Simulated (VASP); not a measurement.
# Rh5Pb6 (a cell with a defect) in VASP: further runs, part 2 of 3

VASP 6.6.1. The steps go on from the part before.

### 3 Single point, PBE

Contents of INCAR:

```
ALGO = Fast ; EDIFF = 1E-6
ENCUT = 520 ; GGA = PE
ISIF = 2 ; ISMEAR = -1
LASPH = True ; LCHARG = True
LELF = True ; LREAL = False
LVHAR = True ; LWAVE = False
NBANDS = 90 ; NELM = 100
PREC = Accurate ; SIGMA = 0.1
```

Contents of KPOINTS:

```
k-points
0
Gamma
  3 3 2
```

Contents of POSCAR:

```
Rh5Pb6
1.0
    2.8432030000      4.9245700000      0.0000000000
   -2.8432030000      4.9245700000      0.0000000000
    0.0000000000      0.0000000000      8.8691100000
Rh Pb
5 6
Direct
    0.4849592447      0.5036962115      0.0008429256
    0.5254390086     -0.0198878640      0.0007814764
   -0.0026984982      0.4600574148      0.0009404551
    0.4164427562      0.5564098989      0.5009365088
    0.5225753098      0.0053227605      0.5010556865
    0.3251285875      0.3267299504      0.2520806485
    0.6744093226      0.6507019053      0.2628473432
    0.0049649782     -0.0219230070      0.0008767509
    0.3247037285      0.3273387848      0.7499752512
    0.6747131292      0.6502657014      0.7391855553
   -0.0219705288      0.0707386446      0.5004857308
```

Potentials or basis: VASP PAW PBE potentials, release 64 (Rh_pv, Pb_d).

Started as:

```bash
$ cat potpaw_PBE.64/Rh_pv/POTCAR potpaw_PBE.64/Pb_d/POTCAR > POTCAR
$ mpirun -np 1 vasp_std > vasp.out
```

OUTCAR:

```text
EDIFF = 1E-6
   ENCUT = 520
   GGA = PE
   ISIF = 2
   ISMEAR = -1
   LASPH = True
   LREAL = False
   NELM = 100
   PREC = Accurate

 ion  position               nearest neighbor table
   1  0.485  0.504  0.001-   8 2.71   9 2.77   6 2.78   3 2.80   2 2.83  10 2.85   7 2.86   2 2.87
                             3 2.91   8 2.97
   2  0.525  0.980  0.001-   8 2.72   9 2.81   6 2.81   3 2.83   1 2.83  10 2.83   7 2.84   1 2.87
                             3 2.88   8 2.97
   3  0.997  0.460  0.001-   8 2.72   9 2.75   6 2.76   1 2.80  10 2.82   7 2.82   2 2.83   2 2.88
                             1 2.91   8 2.97
   4  0.416  0.556  0.501-  11 2.73   6 2.74   9 2.74   7 2.77  10 2.77   5 2.88   5 2.90  11 3.00

   5  0.523  0.005  0.501-   6 2.72   9 2.73   7 2.74  10 2.75  11 2.79   4 2.88   4 2.90  11 2.93

   6  0.325  0.327  0.252-   5 2.72   4 2.74   3 2.76   1 2.78   2 2.81   7 3.21   7 3.32   7 3.33
                            11 3.71   8 3.91  11 3.92   8 3.98   8 4.02
   7  0.674  0.651  0.263-   5 2.74   4 2.77   3 2.82   2 2.84   1 2.86   6 3.21   6 3.32   6 3.33
                            11 3.55   8 3.99   8 4.03  11 4.05   8 4.05
   8  0.005  0.978  0.001-   1 2.71   3 2.72   2 2.72   2 2.97   3 2.97   1 2.97   9 3.90   6 3.91
                             9 3.98   6 3.98  10 3.99   7 3.99   6 4.02   9 4.02  10 4.03   7 4.03
   9  0.325  0.327  0.750-   5 2.73   4 2.74   3 2.75   1 2.77   2 2.81  10 3.20  10 3.32  10 3.34
                            11 3.71   8 3.90  11 3.93   8 3.98   8 4.02
  10  0.675  0.650  0.739-   5 2.75   4 2.77   3 2.82   2 2.83   1 2.85   9 3.20   9 3.32   9 3.34
                            11 3.55   8 3.99   8 4.03   8 4.04  11 4.05
  11  0.978  0.071  0.500-   4 2.73   5 2.79   5 2.93   4 3.00   7 3.55  10 3.55   6 3.71   9 3.71
                             6 3.92   9 3.93   7 4.05  10 4.05

  LATTYP: Found a hexagonal cell.
 ALAT       =     5.6864042227
 C/A-ratio  =     1.5597044552

  Lattice vectors:

 A1 = (   2.8432030000,  -4.9245700000,   0.0000000000)
 A2 = (   2.8432030000,   4.9245700000,   0.0000000000)
 A3 = (   0.0000000000,   0.0000000000,   8.8691100000)

Analysis of symmetry for initial positions (statically):
=====================================================================
 Subroutine PRICEL returns:
 Original cell was already a primitive cell.

 Routine SETGRP: Setting up the symmetry group for a
 hexagonal supercell.

 Subroutine GETGRP returns: Found  1 space group operations
 (whereof  1 operations were pure point group operations)
 out of a pool of 24 trial point group operations.

The static configuration has the point symmetry C_1 .

Analysis of symmetry for dynamics (positions and initial velocities):
=====================================================================
 Subroutine PRICEL returns:
 Original cell was already a primitive cell.

 Routine SETGRP: Setting up the symmetry group for a
 hexagonal supercell.

 Subroutine GETGRP returns: Found  1 space group operations
 (whereof  1 operations were pure point group operations)
 out of a pool of 24 trial point group operations.

The dynamic configuration has the point symmetry C_1 .

 Subroutine INISYM returns: Found  1 space group operations
 (whereof  1 operations are pure point group operations),
 and found     1 'primitive' translations

----------------------------------------------------------------------------------------

                                     Primitive cell

[... 81 lines left out ...]
   NGX,Y,Z   is equivalent  to a cutoff of  12.28, 12.28, 13.12 a.u.
   NGXF,Y,Z  is equivalent  to a cutoff of  24.56, 24.56, 26.24 a.u.
 SYSTEM =  unknown system
   PREC   = accura    normal or accurate (medium, high low for compatibility)
   ISTART =      0    job   : 0-new  1-cont  2-samecut
   ICHARG =      2    charge: 1-file 2-atom 10-const
   ISPIN  =      1    spin polarized calculation?
   LNONCOLLINEAR =      F non collinear calculations
   LSORBIT =      F    spin-orbit coupling
   LASPH  =      T    aspherical Exc in radial PAW
   ENCUT  =  520.0 eV  38.22 Ry    6.18 a.u.  10.57 10.57 16.49*2*pi/ulx,y,z
   NELM   =    100;   NELMIN=  2; NELMDL= -5     # of ELM steps
   EDIFF  = 0.1E-05   stopping-criterion for ELM
   LREAL  =      F    real-space projection
   EDIFFG = 0.1E-04   stopping-criterion for IOM
   NSW    =      0    number of steps for IOM
   IBRION =     -1    ionic relax: 0-MD 1-quasi-New 2-CG
   NFREE  =      0    steps in history (QN), initial steepest desc. (CG)
   ISIF   =      2    stress and relaxation
   ISYM   =      2    0-nonsym 1-usesym 2-fastsym
   POTIM  = 0.5000    time-step for ionic-motion
   TEBEG  =    0.0;   TEEND  =   0.0 temperature during run
   PSTRESS=    0.0 pullay stress
   NELECT =     159.0000    total number of electrons
   NUPDOWN=      -1.0000    fix difference up-down
   EMIN   =  10.00;   EMAX   =-10.00  energy-range for DOS
   EFERMI =   0.00;   METHOD = LEGACY
   ISMEAR =    -1;   SIGMA  =   0.10  broadening in eV -4-tet -1-fermi 0-gaus
   EFERMI_NEDOS =   21; number of points for ismear=-14 and -15
   IALGO  =     68    algorithm
   IMIX   =      4    mixing-type and parameters
     AMIX     =   0.40;   BMIX     =  1.00
     AMIX_MAG =   1.60;   BMIX_MAG =  1.00
  volume/ion in A,a.u.               =      22.58       152.37
  Fermi-wavevector in a.u.,A,eV,Ry     =   1.410951  2.666310 27.086227  1.990782
  Thomas-Fermi vector in A             =   2.532852
   LORBIT       =      0    0 simple, 1 ext, 2 COOP (PROOUT), +10 PAW based schemes
   GGA     = PE    functional components
   LHFCALC =     F    Hartree Fock is set to
   AEXX    =    0.0000 exact exchange contribution
   IVDW    =     0    specifies the selected vdW correction
   LEPSILON=     F    determine dielectric tensor
   LRPA    =     F    only Hartree local field effects (RPA)
 non-spin polarized calculation
 RMM-DIIS sequential band-by-band and
  energy-cutoff  :      520.00
  volume of cell :      248.36
 maximum number of plane-waves:      6741
 NGX is ok and might be reduce to    42
   NGX = 21   NGY = 21   NGZ = 33

 number of electron     159.0000017 magnetization

 Free energy of the ion-electron system (eV)
  ---------------------------------------------------
  ext. energy  EPLUGINS =         0.00000000
  ---------------------------------------------------
  free energy    TOTEN  =       -57.81955120 eV

  energy without entropy =      -57.63695947  energy(sigma->0) =      -57.72825534

 E-fermi :   8.3913     XC(G=0): -11.1831

 val. band max:        8.3073046278   @ k =   0.0000   0.0000   0.0000
 cond. band min:       8.4267782617   @ k =   0.0000   0.0000   0.0000
 fundamental gap:      0.1194736338
 Fermi energy:         8.3912744250

 k-point     1 :       0.0000    0.0000    0.0000
  band No.  band energies     occupation
      1     -37.7649      2.00000
      2     -37.7210      2.00000
      3     -37.6247      2.00000
      4     -37.6089      2.00000
      5     -37.6039      2.00000
      6     -37.5625      2.00000
[... 919 lines left out ...]
     89      13.2042      0.00000
     90      13.5860      0.00000

------------------------ aborting loop because EDIFF is reached ----------------------------------------

  FORCE on cell =-STRESS in cart. coord.  units (eV):
  Direction    XX          YY          ZZ          XY          YZ          ZX
  --------------------------------------------------------------------------------------
  -------------------------------------------------------------------------------------
  Total        3.8230892      4.1702387      1.0881043     -0.8550012     -0.0025374      0.0009605
  in kB       24.6625964     26.9020436      7.0193178     -5.5155787     -0.0163688      0.0061961
  external PRESSURE =      19.5279859 kB  Pullay stress =       0.0000000 kB

 VOLUME and BASIS-vectors are now :
 -----------------------------------------------------------------------------
  energy-cutoff  :      520.00
  volume of cell :      248.36
      direct lattice vectors                 reciprocal lattice vectors
     2.843203000  4.924570000  0.000000000     0.175858002  0.101531707  0.000000000
    -2.843203000  4.924570000  0.000000000    -0.175858002  0.101531707  0.000000000
     0.000000000  0.000000000  8.869110000     0.000000000  0.000000000  0.112750885

 POSITION                                       TOTAL-FORCE (eV/Angst)
 -----------------------------------------------------------------------------------
     -0.05327      4.86870      0.00748        -0.042698     -0.016658      0.011089
     -1.29273      7.41419      0.00693        -0.058254      0.023352      0.007375
      1.52749      7.17687      0.00834        -0.039744      0.034317      0.011256
     -0.39796      4.79088      4.44286         0.452641      0.363620      0.003471
      1.47065      2.59967      4.44392        -0.194184     -0.225835      0.005424
     -0.00455      3.21012      2.23573        -0.094513     -0.006917      0.031352
      0.06740      6.52560      2.33122        -0.020421      0.067200     -0.105718
     -2.76675      4.84106      0.00778        -0.048246      0.025087      0.003917
     -0.00749      3.21103      6.65161        -0.073651     -0.012139     -0.058869
      0.06951      6.52495      6.55592        -0.037530      0.068404      0.085258
      2.57961      5.16473      4.43886         0.156600     -0.320430      0.005444
 -----------------------------------------------------------------------------------
    total drift:                               -0.000008     -0.000117     -0.000749

  FREE ENERGIE OF THE ION-ELECTRON SYSTEM (eV)
  ---------------------------------------------------
  free  energy   TOTEN  =       -57.8195511962 eV

  energy  without entropy=      -57.6369594740  energy(sigma->0) =      -57.72825534
```

It took 6.4 min on 1 thread of Intel Xeon Platinum 8259CL at 2.50GHz (Skylake/Cascade Lake), shared host; peak memory 0.44 GiB.

Results:

```yaml
Free_energy: -57.8196 eV
Pressure: 2.0 GPa
Largest_force: 0.581 eV/Å
Band_gap_on_the_k_mesh: none (metal or under the smearing width)
```

Forces on the atoms (eV/Å):
```
Rh  -0.043 -0.017  0.011
Rh  -0.058  0.023  0.007
Rh  -0.040  0.034  0.011
Rh   0.453  0.364  0.003
Rh  -0.194 -0.226  0.005
Pb  -0.095 -0.007  0.031
Pb  -0.020  0.067 -0.106
Pb  -0.048  0.025  0.004
Pb  -0.074 -0.012 -0.059
Pb  -0.038  0.068  0.085
Pb   0.157 -0.320  0.005
```

Caveat: the k mesh is coarse (spacing up to 0.43 Å⁻¹), so the values aren't converged. Spin-orbit coupling is left out, which matters for the levels of Pb.

### 4 Single point, PBE

Contents of INCAR:

```
SYSTEM = Rh5Pb6
ALGO     = Fast           ! electronic algorithm
EDIFF    = 1E-6           ! SCF threshold, eV
ENCUT    = 520            ! plane-wave cutoff, eV
GGA      = PE             ! functional
ISIF     = 2              ! what is computed and relaxed
ISMEAR   = -1             ! smearing method
LASPH    = .True.         ! aspherical terms in the spheres
LCHARG   = .False.        ! write CHGCAR
LREAL    = .False.        ! projectors in reciprocal space
LWAVE    = .False.        ! write WAVECAR
NBANDS   = 90             ! bands
NELM     = 100            ! most SCF steps
PREC     = Accurate       ! precision mode
SIGMA    = 0.1            ! smearing width, eV
```

Contents of KPOINTS:

```
k-points
0
Gamma
  3 3 2
  0 0 0
```

Contents of POSCAR:

```
Rh5Pb6
1.0
    2.8432030000      4.9245700000      0.0000000000
   -2.8432030000      4.9245700000      0.0000000000
    0.0000000000      0.0000000000      8.8691100000
Rh Pb
5 6
Direct
    0.4847899366      0.4989753465      0.0006840596
    0.5227543023     -0.0289808358      0.0006575632
   -0.0078156169      0.4526875550      0.0007044675
    0.3241704679      0.5871224977      0.5007530632
    0.5551578919     -0.0033864682      0.5008885897
    0.3284390547      0.3161138707      0.2482017925
    0.6667069065      0.6422025008      0.2704272469
    0.0017448918     -0.0297150496      0.0009193707
    0.3282853357      0.3164353201      0.7535273551
    0.6668416248      0.6420062543      0.7312775465
   -0.0249061014      0.1155668089      0.5006527149
```

Started as:

```bash
$ cat potpaw_PBE.64/Rh_pv/POTCAR potpaw_PBE.64/Pb_d/POTCAR > POTCAR
$ mpirun -np 1 vasp_std > vasp.out
```

Wall time 6.2 min (1 thread of Intel Xeon Platinum 8259CL at 2.50GHz (Skylake/Cascade Lake), shared host); peak memory 0.44 GiB.

The run converged. Its results:

| Item | Value |
| --- | --- |
| Free energy | -57.2346 eV |
| Pressure | 1.5 GPa |
| Largest force | 0.913 eV/Å |
| Band gap on the k mesh | none (metal or under the smearing width) |

Forces in eV/Å, atoms in the order of the input:
```
Rh  -0.033 -0.037  0.011
Rh  -0.027  0.011  0.008
Rh  -0.024 -0.015  0.010
Rh   0.535  0.740  0.004
Rh  -0.212 -0.343  0.002
Pb  -0.092 -0.047  0.042
Pb   0.014  0.018 -0.097
Pb  -0.019 -0.006  0.000
Pb  -0.083 -0.050 -0.067
Pb   0.006  0.021  0.086
Pb  -0.066 -0.293  0.002
```

Stress tensor (GPa, compression positive):
```
 2.28 -1.64  0.00
-1.64  2.01  0.00
 0.00  0.00  0.33
```

Levels at points of the mesh, in eV from the Fermi level:
```tsv
k point	band 75	band 76	band 77	band 78	band 79	band 80	band 81	band 82	band 83	band 84
(0.00, 0.00, 0.00)	-0.94	-0.88	-0.87	-0.72	-0.52	-0.27	0.00	0.10	0.30	0.58
(0.00, 0.00, 0.50)	-0.95	-0.94	-0.89	-0.87	-0.30	0.14	0.27	0.48	0.52	0.53
```

Caveat: the k mesh is coarse (spacing up to 0.43 Å⁻¹), so the values aren't converged. The run has no spin-orbit coupling, so splittings on Pb are missing.

### 5 Single point, PBE

Contents of INCAR:

```
PREC = Accurate ; ENCUT = 520
EDIFF = 1E-7 ; ISMEAR = -1
SIGMA = 0.1 ; LREAL = False
LASPH = True ; NELM = 100
ALGO = Fast ; ISIF = 2
LWAVE = False ; LCHARG = False
GGA = PE ; NBANDS = 90
```

Contents of KPOINTS:

```
Automatic mesh
0
Gamma
  3 3 2
```

Contents of POSCAR:

```
Rh5Pb6
1.0
    2.8432030000      4.9245700000      0.0000000000
   -2.8432030000      4.9245700000      0.0000000000
    0.0000000000      0.0000000000      8.8691100000
Rh Pb
5 6
Direct
    0.4822578168      0.4979774119      0.0006272332
    0.5175095505     -0.0327715937      0.0006141541
   -0.0128990374      0.4520114878      0.0006237379
    0.2267683422      0.5950853425      0.5005655584
    0.5853945841     -0.0060355741      0.5005653329
    0.3311974813      0.3106305362      0.2458910759
    0.6580875807      0.6421126398      0.2752797068
   -0.0036598139     -0.0312195766      0.0014568542
    0.3312213587      0.3106283866      0.7552076815
    0.6580331824      0.6422291755      0.7259069963
   -0.0102416495      0.1279581202      0.5006411015
```

Potentials or basis: VASP PAW PBE potentials, release 64 (Rh_pv, Pb_d).

Started as:

```bash
$ cat potpaw_PBE.64/Rh_pv/POTCAR potpaw_PBE.64/Pb_d/POTCAR > POTCAR
$ mpirun -np 1 vasp_std > vasp.out
```

OUTCAR:

```text
PREC = Accurate
   ENCUT = 520
   EDIFF = 1E-7
   ISMEAR = -1
   LREAL = False
   LASPH = True
   NELM = 100
   ISIF = 2
   GGA = PE

 ion  position               nearest neighbor table
   1  0.482  0.498  0.001-   8 2.72   6 2.74   9 2.74   3 2.75   2 2.77   7 2.90  10 2.90   2 2.92
                             3 2.96   8 2.97
   2  0.518  0.967  0.001-   8 2.73   6 2.76   9 2.76   1 2.77   3 2.81   3 2.90  10 2.92   7 2.92
                             1 2.92   8 2.96
   3  0.987  0.452  0.001-   8 2.72   1 2.75   6 2.76   9 2.76   2 2.81   2 2.90   7 2.93  10 2.93
                             1 2.96   8 2.97
   4  0.227  0.595  0.501-  11 2.63   9 2.67   6 2.67   5 2.98   5 3.19   7 3.28  10 3.28  11 3.53
                             7 3.70  10 3.70
   5  0.585  0.994  0.501-  10 2.71   7 2.71  11 2.76   9 2.80   6 2.80   4 2.98  11 3.08   4 3.19

   6  0.331  0.311  0.246-   4 2.67   1 2.74   2 2.76   3 2.76   5 2.80   7 3.25   7 3.30   7 3.33
                            11 3.46   8 3.90   8 3.93   8 3.98  11 4.04
   7  0.658  0.642  0.275-   5 2.71   1 2.90   2 2.92   3 2.93   6 3.25  11 3.25   4 3.28   6 3.30
                             6 3.33   4 3.70  11 3.95  10 4.00   8 4.06   8 4.08   8 4.11
   8  0.996  0.969  0.001-   1 2.72   3 2.72   2 2.73   2 2.96   3 2.97   1 2.97   6 3.90   9 3.91
                             6 3.93   9 3.94   6 3.98   9 3.98   7 4.06  10 4.07   7 4.08  10 4.09
[... 1135 lines left out ...]
  FORCE on cell =-STRESS in cart. coord.  units (eV):
  Direction    XX          YY          ZZ          XY          YZ          ZX
  --------------------------------------------------------------------------------------
  -------------------------------------------------------------------------------------
  Total        4.0219212      2.5031372      0.6877969     -2.8196256     -0.0005195     -0.0030620
  in kB       25.9452533     16.1476383      4.4369506    -18.1892924     -0.0033510     -0.0197531
  external PRESSURE =      15.5099474 kB  Pullay stress =       0.0000000 kB

 VOLUME and BASIS-vectors are now :
 -----------------------------------------------------------------------------
  energy-cutoff  :      520.00
  volume of cell :      248.36
      direct lattice vectors                 reciprocal lattice vectors
     2.843203000  4.924570000  0.000000000     0.175858002  0.101531707  0.000000000
    -2.843203000  4.924570000  0.000000000    -0.175858002  0.101531707  0.000000000
     0.000000000  0.000000000  8.869110000     0.000000000  0.000000000  0.112750885

 POSITION                                       TOTAL-FORCE (eV/Angst)
 -----------------------------------------------------------------------------------
     -0.04469      4.82724      0.00556        -0.000907      0.002524     -0.003604
     -1.27864      7.31170      0.00545        -0.001186     -0.002363     -0.001580
      1.52137      7.08701      0.00553        -0.006917     -0.000923     -0.002385
     -1.04720      4.04728      4.43957         0.010803     -0.009531     -0.002110
     -1.16165      7.77766      4.43957         0.000879      0.001267      0.000008
      0.05848      3.16073      2.18084         0.000841     -0.002554      0.019512
      0.04542      6.40293      2.44149         0.001664      0.002368     -0.000260
      0.07836      9.67737      0.01292         0.002769     -0.000702     -0.012457
      0.05855      3.16083      6.69802        -0.001654     -0.001565     -0.003493
      0.04493      6.40323      6.43815         0.004387      0.001534      0.006922
      2.45027      5.50427      4.44024        -0.010679      0.009945     -0.000552
 -----------------------------------------------------------------------------------
    total drift:                                0.000124     -0.000182     -0.000285

  FREE ENERGIE OF THE ION-ELECTRON SYSTEM (eV)
  ---------------------------------------------------
  free  energy   TOTEN  =       -56.9116356621 eV

  energy  without entropy=      -56.7197445614  energy(sigma->0) =      -56.81569011
```

Wall time 7.4 min (1 thread of Intel Xeon Platinum 8259CL at 2.50GHz (Skylake/Cascade Lake), shared host); peak memory 0.44 GiB.

What came out:

- Free energy: -56.9116 eV
- Pressure: 1.6 GPa
- Largest force: 0.020 eV/Å
- Band gap on the k mesh: none (metal or under the smearing width)

Forces in eV/Å, atoms in the order of the input:
```
Rh  -0.001  0.003 -0.004
Rh  -0.001 -0.002 -0.002
Rh  -0.007 -0.001 -0.002
Rh   0.011 -0.010 -0.002
Rh   0.001  0.001  0.000
Pb   0.001 -0.003  0.020
Pb   0.002  0.002  0.000
Pb   0.003 -0.001 -0.012
Pb  -0.002 -0.002 -0.003
Pb   0.004  0.002  0.007
Pb  -0.011  0.010 -0.001
```

Levels at points of the mesh, in eV from the Fermi level:
```tsv
k point	band 75	band 76	band 77	band 78	band 79	band 80	band 81	band 82	band 83	band 84
(0.00, 0.00, 0.00)	-0.83	-0.82	-0.80	-0.76	-0.25	0.01	0.05	0.19	0.55	0.68
(0.00, 0.00, 0.50)	-0.89	-0.86	-0.79	-0.78	-0.47	0.12	0.34	0.48	0.57	1.03
```

Caveat: the k mesh is coarse (spacing up to 0.43 Å⁻¹), so the values aren't converged. The run has no spin-orbit coupling, so splittings on Pb are missing.

[end of part 2 of 3]
